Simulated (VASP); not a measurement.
# Mn2Ge (F-43m) in VASP: further runs

Runs on Mn2Ge. Level: PBEsol. Tasks: single point.

All numbers are computed with VASP 6.6.1; they aren't measurements. Logs are shortened: lines on timing, memory, paths and dates and some standing lists are left out, and cuts for length are marked.

## Step 1: The cell of the first run

It takes space group F-43m (No. 216, cubic). The conventional cell has a = 5.462 Å, b = 5.462 Å, c = 5.462 Å, α = 90.00°, β = 90.00°, γ = 90.00°. Within 3.1 Å of Mn (site symmetry -43m) lie 4 Mn at 2.37 Å and 4 Ge at 2.37 Å. Mn (site symmetry -43m) has 4 Mn at 2.37 Å and 6 Ge at 2.73 Å within 3.1 Å. Ge (site symmetry -43m) has 10 Mn at 2.37 to 2.73 Å within 3.1 Å.

## Step 2: Single point, PBEsol

The input, INCAR:

```
PREC = Accurate
ENCUT = 520
EDIFF = 1E-6
ISMEAR = -1
SIGMA = 0.05
LREAL = False
LASPH = True
NELM = 60
ALGO = Normal
ISIF = 2
LWAVE = False
LCHARG = False
GGA = PS
NBANDS = 27
```

The input, KPOINTS:

```
regular mesh
0
Gamma
  9 9 9
```

The input, POSCAR:

```
Mn2Ge
1.0
    0.0000000000      2.7309590000      2.7309590000
    2.7309590000      0.0000000000      2.7309590000
    2.7309590000      2.7309590000      0.0000000000
Mn Ge
2 1
Direct
    0.0000000000      0.0000000000      0.0000000000
    0.7500000000      0.7500000000      0.7500000000
    0.2500000000      0.2500000000      0.2500000000
```

Potentials or basis: VASP PAW PBE potentials, release 64 (Mn_pv, Ge_d).

Started as:

```
$ cat potpaw_PBE.64/Mn_pv/POTCAR potpaw_PBE.64/Ge_d/POTCAR > POTCAR
$ mpirun -np 1 vasp_std > vasp.out
```

OUTCAR:

```text
PREC = Accurate
   ENCUT = 520
   EDIFF = 1E-6
   ISMEAR = -1
   LREAL = False
   LASPH = True
   NELM = 60
   ISIF = 2
   GGA = PS

 ion  position               nearest neighbor table
   1  0.000  0.000  0.000-   2 2.37   2 2.37   2 2.37   2 2.37   3 2.37   3 2.37   3 2.37   3 2.37

   2  0.750  0.750  0.750-   1 2.37   1 2.37   1 2.37   1 2.37   3 2.73   3 2.73   3 2.73   3 2.73
                             3 2.73   3 2.73
   3  0.250  0.250  0.250-   1 2.37   1 2.37   1 2.37   1 2.37   2 2.73   2 2.73   2 2.73   2 2.73
                             2 2.73   2 2.73

  LATTYP: Found a face centered cubic cell.
 ALAT       =     5.4619180000

  Lattice vectors:

 A1 = (   0.0000000000,   2.7309590000,   2.7309590000)
 A2 = (   2.7309590000,   0.0000000000,   2.7309590000)
 A3 = (   2.7309590000,   2.7309590000,   0.0000000000)

Analysis of symmetry for initial positions (statically):
=====================================================================
 Subroutine PRICEL returns:
 Original cell was already a primitive cell.

 Routine SETGRP: Setting up the symmetry group for a
 face centered cubic supercell.

 Subroutine GETGRP returns: Found 24 space group operations
 (whereof 24 operations were pure point group operations)
 out of a pool of 48 trial point group operations.

The static configuration has the point symmetry T_d .

Analysis of symmetry for dynamics (positions and initial velocities):
=====================================================================
 Subroutine PRICEL returns:
 Original cell was already a primitive cell.

 Routine SETGRP: Setting up the symmetry group for a
 face centered cubic supercell.

 Subroutine GETGRP returns: Found 24 space group operations
 (whereof 24 operations were pure point group operations)
 out of a pool of 48 trial point group operations.

The dynamic configuration has the point symmetry T_d .

 Subroutine INISYM returns: Found 24 space group operations
 (whereof 24 operations are pure point group operations),
 and found     1 'primitive' translations

----------------------------------------------------------------------------------------

                                     Primitive cell

  volume of cell :      40.7357

  direct lattice vectors                    reciprocal lattice vectors
     0.000000000  2.730959000  2.730959000    -0.183085868  0.183085868  0.183085868
     2.730959000  0.000000000  2.730959000     0.183085868 -0.183085868  0.183085868
[... 85 lines left out ...]
   ENCUT  =  520.0 eV  38.22 Ry    6.18 a.u.   7.18  7.18  7.18*2*pi/ulx,y,z
   NELM   =     60;   NELMIN=  2; NELMDL= -5     # of ELM steps
   EDIFF  = 0.1E-05   stopping-criterion for ELM
   LREAL  =      F    real-space projection
   EDIFFG = 0.1E-04   stopping-criterion for IOM
   NSW    =      0    number of steps for IOM
   IBRION =     -1    ionic relax: 0-MD 1-quasi-New 2-CG
   NFREE  =      0    steps in history (QN), initial steepest desc. (CG)
   ISIF   =      2    stress and relaxation
   ISYM   =      2    0-nonsym 1-usesym 2-fastsym
   POTIM  = 0.5000    time-step for ionic-motion
   TEBEG  =    0.0;   TEEND  =   0.0 temperature during run
   PSTRESS=    0.0 pullay stress
   NELECT =      40.0000    total number of electrons
   NUPDOWN=      -1.0000    fix difference up-down
   EMIN   =  10.00;   EMAX   =-10.00  energy-range for DOS
   EFERMI =   0.00;   METHOD = LEGACY
   ISMEAR =    -1;   SIGMA  =   0.05  broadening in eV -4-tet -1-fermi 0-gaus
   EFERMI_NEDOS =   21; number of points for ismear=-14 and -15
   IALGO  =     38    algorithm
   IMIX   =      4    mixing-type and parameters
     AMIX     =   0.40;   BMIX     =  1.00
     AMIX_MAG =   1.60;   BMIX_MAG =  1.00
  volume/ion in A,a.u.               =      13.58        91.63
  Fermi-wavevector in a.u.,A,eV,Ry     =   1.627183  3.074929 36.024465  2.647724
  Thomas-Fermi vector in A             =   2.720020
   LORBIT       =      0    0 simple, 1 ext, 2 COOP (PROOUT), +10 PAW based schemes
   GGA     = PS    functional components
   LHFCALC =     F    Hartree Fock is set to
   AEXX    =    0.0000 exact exchange contribution
   IVDW    =     0    specifies the selected vdW correction
   LEPSILON=     F    determine dielectric tensor
   LRPA    =     F    only Hartree local field effects (RPA)
 non-spin polarized calculation
  energy-cutoff  :      520.00
  volume of cell :       40.74
 maximum number of plane-waves:      1113
 NGX is ok and might be reduce to    30
   NGX = 15   NGY = 15   NGZ = 15

 number of electron      40.0000009 magnetization

 Free energy of the ion-electron system (eV)
  ---------------------------------------------------
  ext. energy  EPLUGINS =         0.00000000
  ---------------------------------------------------
  free energy    TOTEN  =       -24.04644575 eV

  energy without entropy =      -24.02577823  energy(sigma->0) =      -24.03611199

 E-fermi :   8.0278     XC(G=0): -12.7526

 val. band max:        8.0185361910   @ k =  -0.4444   0.4444   0.0000
 cond. band min:       8.0306500746   @ k =  -0.4444   0.1111   0.0000
 fundamental gap:      0.0121138836
 Fermi energy:         8.0278252424

 k-point     1 :       0.0000    0.0000    0.0000
  band No.  band energies     occupation
      1     -39.8171      2.00000
      2     -39.8171      2.00000
      3     -39.8171      2.00000
      4     -39.3747      2.00000
      5     -39.3747      2.00000
      6     -39.3747      2.00000
[... 709 lines left out ...]
     26      12.9885      0.00000
     27      15.2563      0.00000

 [... further k-points ...]

------------------------ aborting loop because EDIFF is reached ----------------------------------------

  FORCE on cell =-STRESS in cart. coord.  units (eV):
  Direction    XX          YY          ZZ          XY          YZ          ZX
  --------------------------------------------------------------------------------------
  -------------------------------------------------------------------------------------
  Total       -1.8247163     -1.8247163     -1.8247163      0.0000000      0.0000000     -0.0000000
  in kB      -71.7679266    -71.7679266    -71.7679266      0.0000000      0.0000000     -0.0000000
  external PRESSURE =     -71.7679266 kB  Pullay stress =       0.0000000 kB

 VOLUME and BASIS-vectors are now :
 -----------------------------------------------------------------------------
  energy-cutoff  :      520.00
  volume of cell :       40.74
      direct lattice vectors                 reciprocal lattice vectors
     0.000000000  2.730959000  2.730959000    -0.183085868  0.183085868  0.183085868
     2.730959000  0.000000000  2.730959000     0.183085868 -0.183085868  0.183085868
     2.730959000  2.730959000  0.000000000     0.183085868  0.183085868 -0.183085868

 POSITION                                       TOTAL-FORCE (eV/Angst)
 -----------------------------------------------------------------------------------
      0.00000      0.00000      0.00000         0.000000      0.000000     -0.000000
      4.09644      4.09644      4.09644         0.000000      0.000000      0.000000
      1.36548      1.36548      1.36548        -0.000000     -0.000000     -0.000000
 -----------------------------------------------------------------------------------
    total drift:                               -0.000002     -0.000002     -0.000002

  FREE ENERGIE OF THE ION-ELECTRON SYSTEM (eV)
  ---------------------------------------------------
  free  energy   TOTEN  =       -24.0464457523 eV

  energy  without entropy=      -24.0257782309  energy(sigma->0) =      -24.03611199
```

stdout:

```text
POSCAR found type information on POSCAR MnGe
 POSCAR found :  2 types and       3 ions
 scaLAPACK will be used
 -----------------------------------------------------------------------------
|                                                                             |
|                                                                             |
|     You enforced a specific xc type in the INCAR file but a different       |
|     I HOPE YOU KNOW WHAT YOU ARE DOING!                                     |
|                                                                             |
 -----------------------------------------------------------------------------

 LDA part: xc-table for (Slater+PW92), standard interpolation
 POSCAR, INCAR and KPOINTS ok, starting setup
 FFT: planning ... GRIDC
 FFT: planning ... GRID_SOFT
 FFT: planning ... GRID
 WAVECAR not read
 entering main loop
```

Run time: 55 s. Hardware: 1 thread of Intel Xeon 8259CL, shared host; peak memory 0.19 GiB.

What came out:

```yaml
Free_energy: -24.0464 eV
Pressure: -7.2 GPa
Band_gap_on_the_k_mesh: zero (bands 20 and 21 overlap by 0.17 eV)
```

Caveat: the cell stands under tension; the PAW data sets were made with another functional, which shifts forces and pressure a little; the run has no spin polarisation. Spin polarisation is off, so any magnetic state and its effect on volume and gap are missing.

## Step 3: Single point, PBEsol, collinear spin, ferromagnetic start

The input, INCAR:

```
SYSTEM = Mn2Ge
PREC     = Accurate       ! precision mode
ENCUT    = 520            ! plane-wave cutoff, eV
EDIFF    = 1E-7           ! SCF threshold, eV
ISMEAR   = -1             ! smearing method
SIGMA    = 0.05           ! smearing width, eV
LREAL    = .False.        ! projectors in reciprocal space
LASPH    = .True.         ! aspherical terms in the spheres
NELM     = 150            ! most SCF steps
ALGO     = Normal         ! electronic algorithm
ISIF     = 2              ! what is computed and relaxed
LWAVE    = .False.        ! write WAVECAR
LCHARG   = .False.        ! write CHGCAR
ISPIN    = 2              ! spin polarisation
MAGMOM   = 4.8 4.8 0      ! initial moments
LORBIT   = 11             ! projections on sites
LMAXMIX  = 4              ! l up to which the mixer works
GGA      = PS             ! functional
NBANDS   = 31             ! bands
```

The input, KPOINTS:

```
regular mesh
0
Gamma
  9 9 9
  0 0 0
```

POSCAR is that of step 2.

Potentials or basis: VASP PAW PBE potentials, release 64 (Mn_pv, Ge_d).

Started as:

```
$ cat potpaw_PBE.64/Mn_pv/POTCAR potpaw_PBE.64/Ge_d/POTCAR > POTCAR
$ mpirun -np 1 vasp_std > vasp.out
```

Run time: 2.8 min. Hardware: 1 thread of Intel Xeon 8259CL, shared host; peak memory 0.23 GiB.

Results (log left out):

```yaml
Free_energy: -24.0464 eV
Pressure: -7.3 GPa
Band_gap_on_the_k_mesh: zero (filled and empty bands overlap)
Net_moment: 0.00 μB per cell
Valence_electrons_inside_the_program's_atomic_spheres: Mn 12.12, 11.80; Ge 12.54
```

Levels at points of the mesh, in eV from the Fermi level:
Spin up:
| k point | band 16 | band 17 | band 18 | band 19 | band 20 | band 21 | band 22 | band 23 | band 24 | band 25 |
| --- | --- | --- | --- | --- | --- | --- | --- | --- | --- | --- |
| (0.00, 0.00, 0.00) | -2.21 | -2.21 | -0.99 | -0.99 | -0.99 | 1.16 | 1.16 | 5.18 | 5.18 | 5.18 |
Spin down:
```
           k point  band 18  band 19  band 20  band 21  band 22  band 23
(0.00, 0.00, 0.00)    -0.99    -0.99    -0.99     1.16     1.16     5.18
```

Caveat: the cell stands under tension; the PAW data sets were made with another functional, which shifts forces and pressure a little.

## Step 4: Single point, PBEsol, collinear spin, antiferromagnetic start

The input, INCAR:

```
PREC     = Accurate       # precision mode
ENCUT    = 520            # plane-wave cutoff, eV
EDIFF    = 1E-6           # SCF threshold, eV
ISMEAR   = -1             # smearing method
SIGMA    = 0.05           # smearing width, eV
LREAL    = F              # projectors in reciprocal space
LASPH    = T              # aspherical terms in the spheres
NELM     = 150            # most SCF steps
ALGO     = Normal         # electronic algorithm
ISIF     = 2              # what is computed and relaxed
LWAVE    = F              # write WAVECAR
LCHARG   = F              # write CHGCAR
ISPIN    = 2              # spin polarisation
MAGMOM   = 4.8 -4.8 0     # initial moments
LORBIT   = 11             # projections on sites
LMAXMIX  = 4              # l up to which the mixer works
GGA      = PS             # functional
NBANDS   = 31             # bands
```

The input, KPOINTS:

```
regular mesh
0
Gamma
  9 9 9
```

POSCAR is that of step 3.

Started as:

```
$ cat potpaw_PBE.64/Mn_pv/POTCAR potpaw_PBE.64/Ge_d/POTCAR > POTCAR
$ mpirun -np 1 vasp_std > vasp.out
```

It took 2.1 min on 1 thread of Intel Xeon 8259CL, shared host; peak memory 0.23 GiB.

Results (log left out):

* Free energy: -24.1780 eV
* Pressure: 0.4 GPa
* Band gap on the k mesh: zero (filled and empty bands overlap)
* Net moment: 0.00 μB per cell
* Site moments: Mn +1.64, -1.69; Ge +0.04 μB
* Valence electrons inside the program's atomic spheres: Mn 12.11, 11.80; Ge 12.56

Levels at points of the mesh, in eV from the Fermi level:
Spin up:
| k point | band 16 | band 17 | band 18 | band 19 | band 20 | band 21 | band 22 | band 23 | band 24 | band 25 |
| --- | --- | --- | --- | --- | --- | --- | --- | --- | --- | --- |
| (0.00, 0.00, 0.00) | -2.48 | -2.48 | -0.59 | -0.59 | -0.59 | 1.22 | 1.22 | 4.77 | 4.77 | 4.77 |
Spin down:
```csv
k point,band 16,band 17,band 18,band 19,band 20,band 21,band 22,band 23,band 24,band 25
"(0.00, 0.00, 0.00)",-2.53,-2.53,-1.49,-1.49,-1.49,1.27,1.27,5.14,5.32,5.32
```

Caveat: the PAW data sets were made with another functional, which shifts forces and pressure a little.
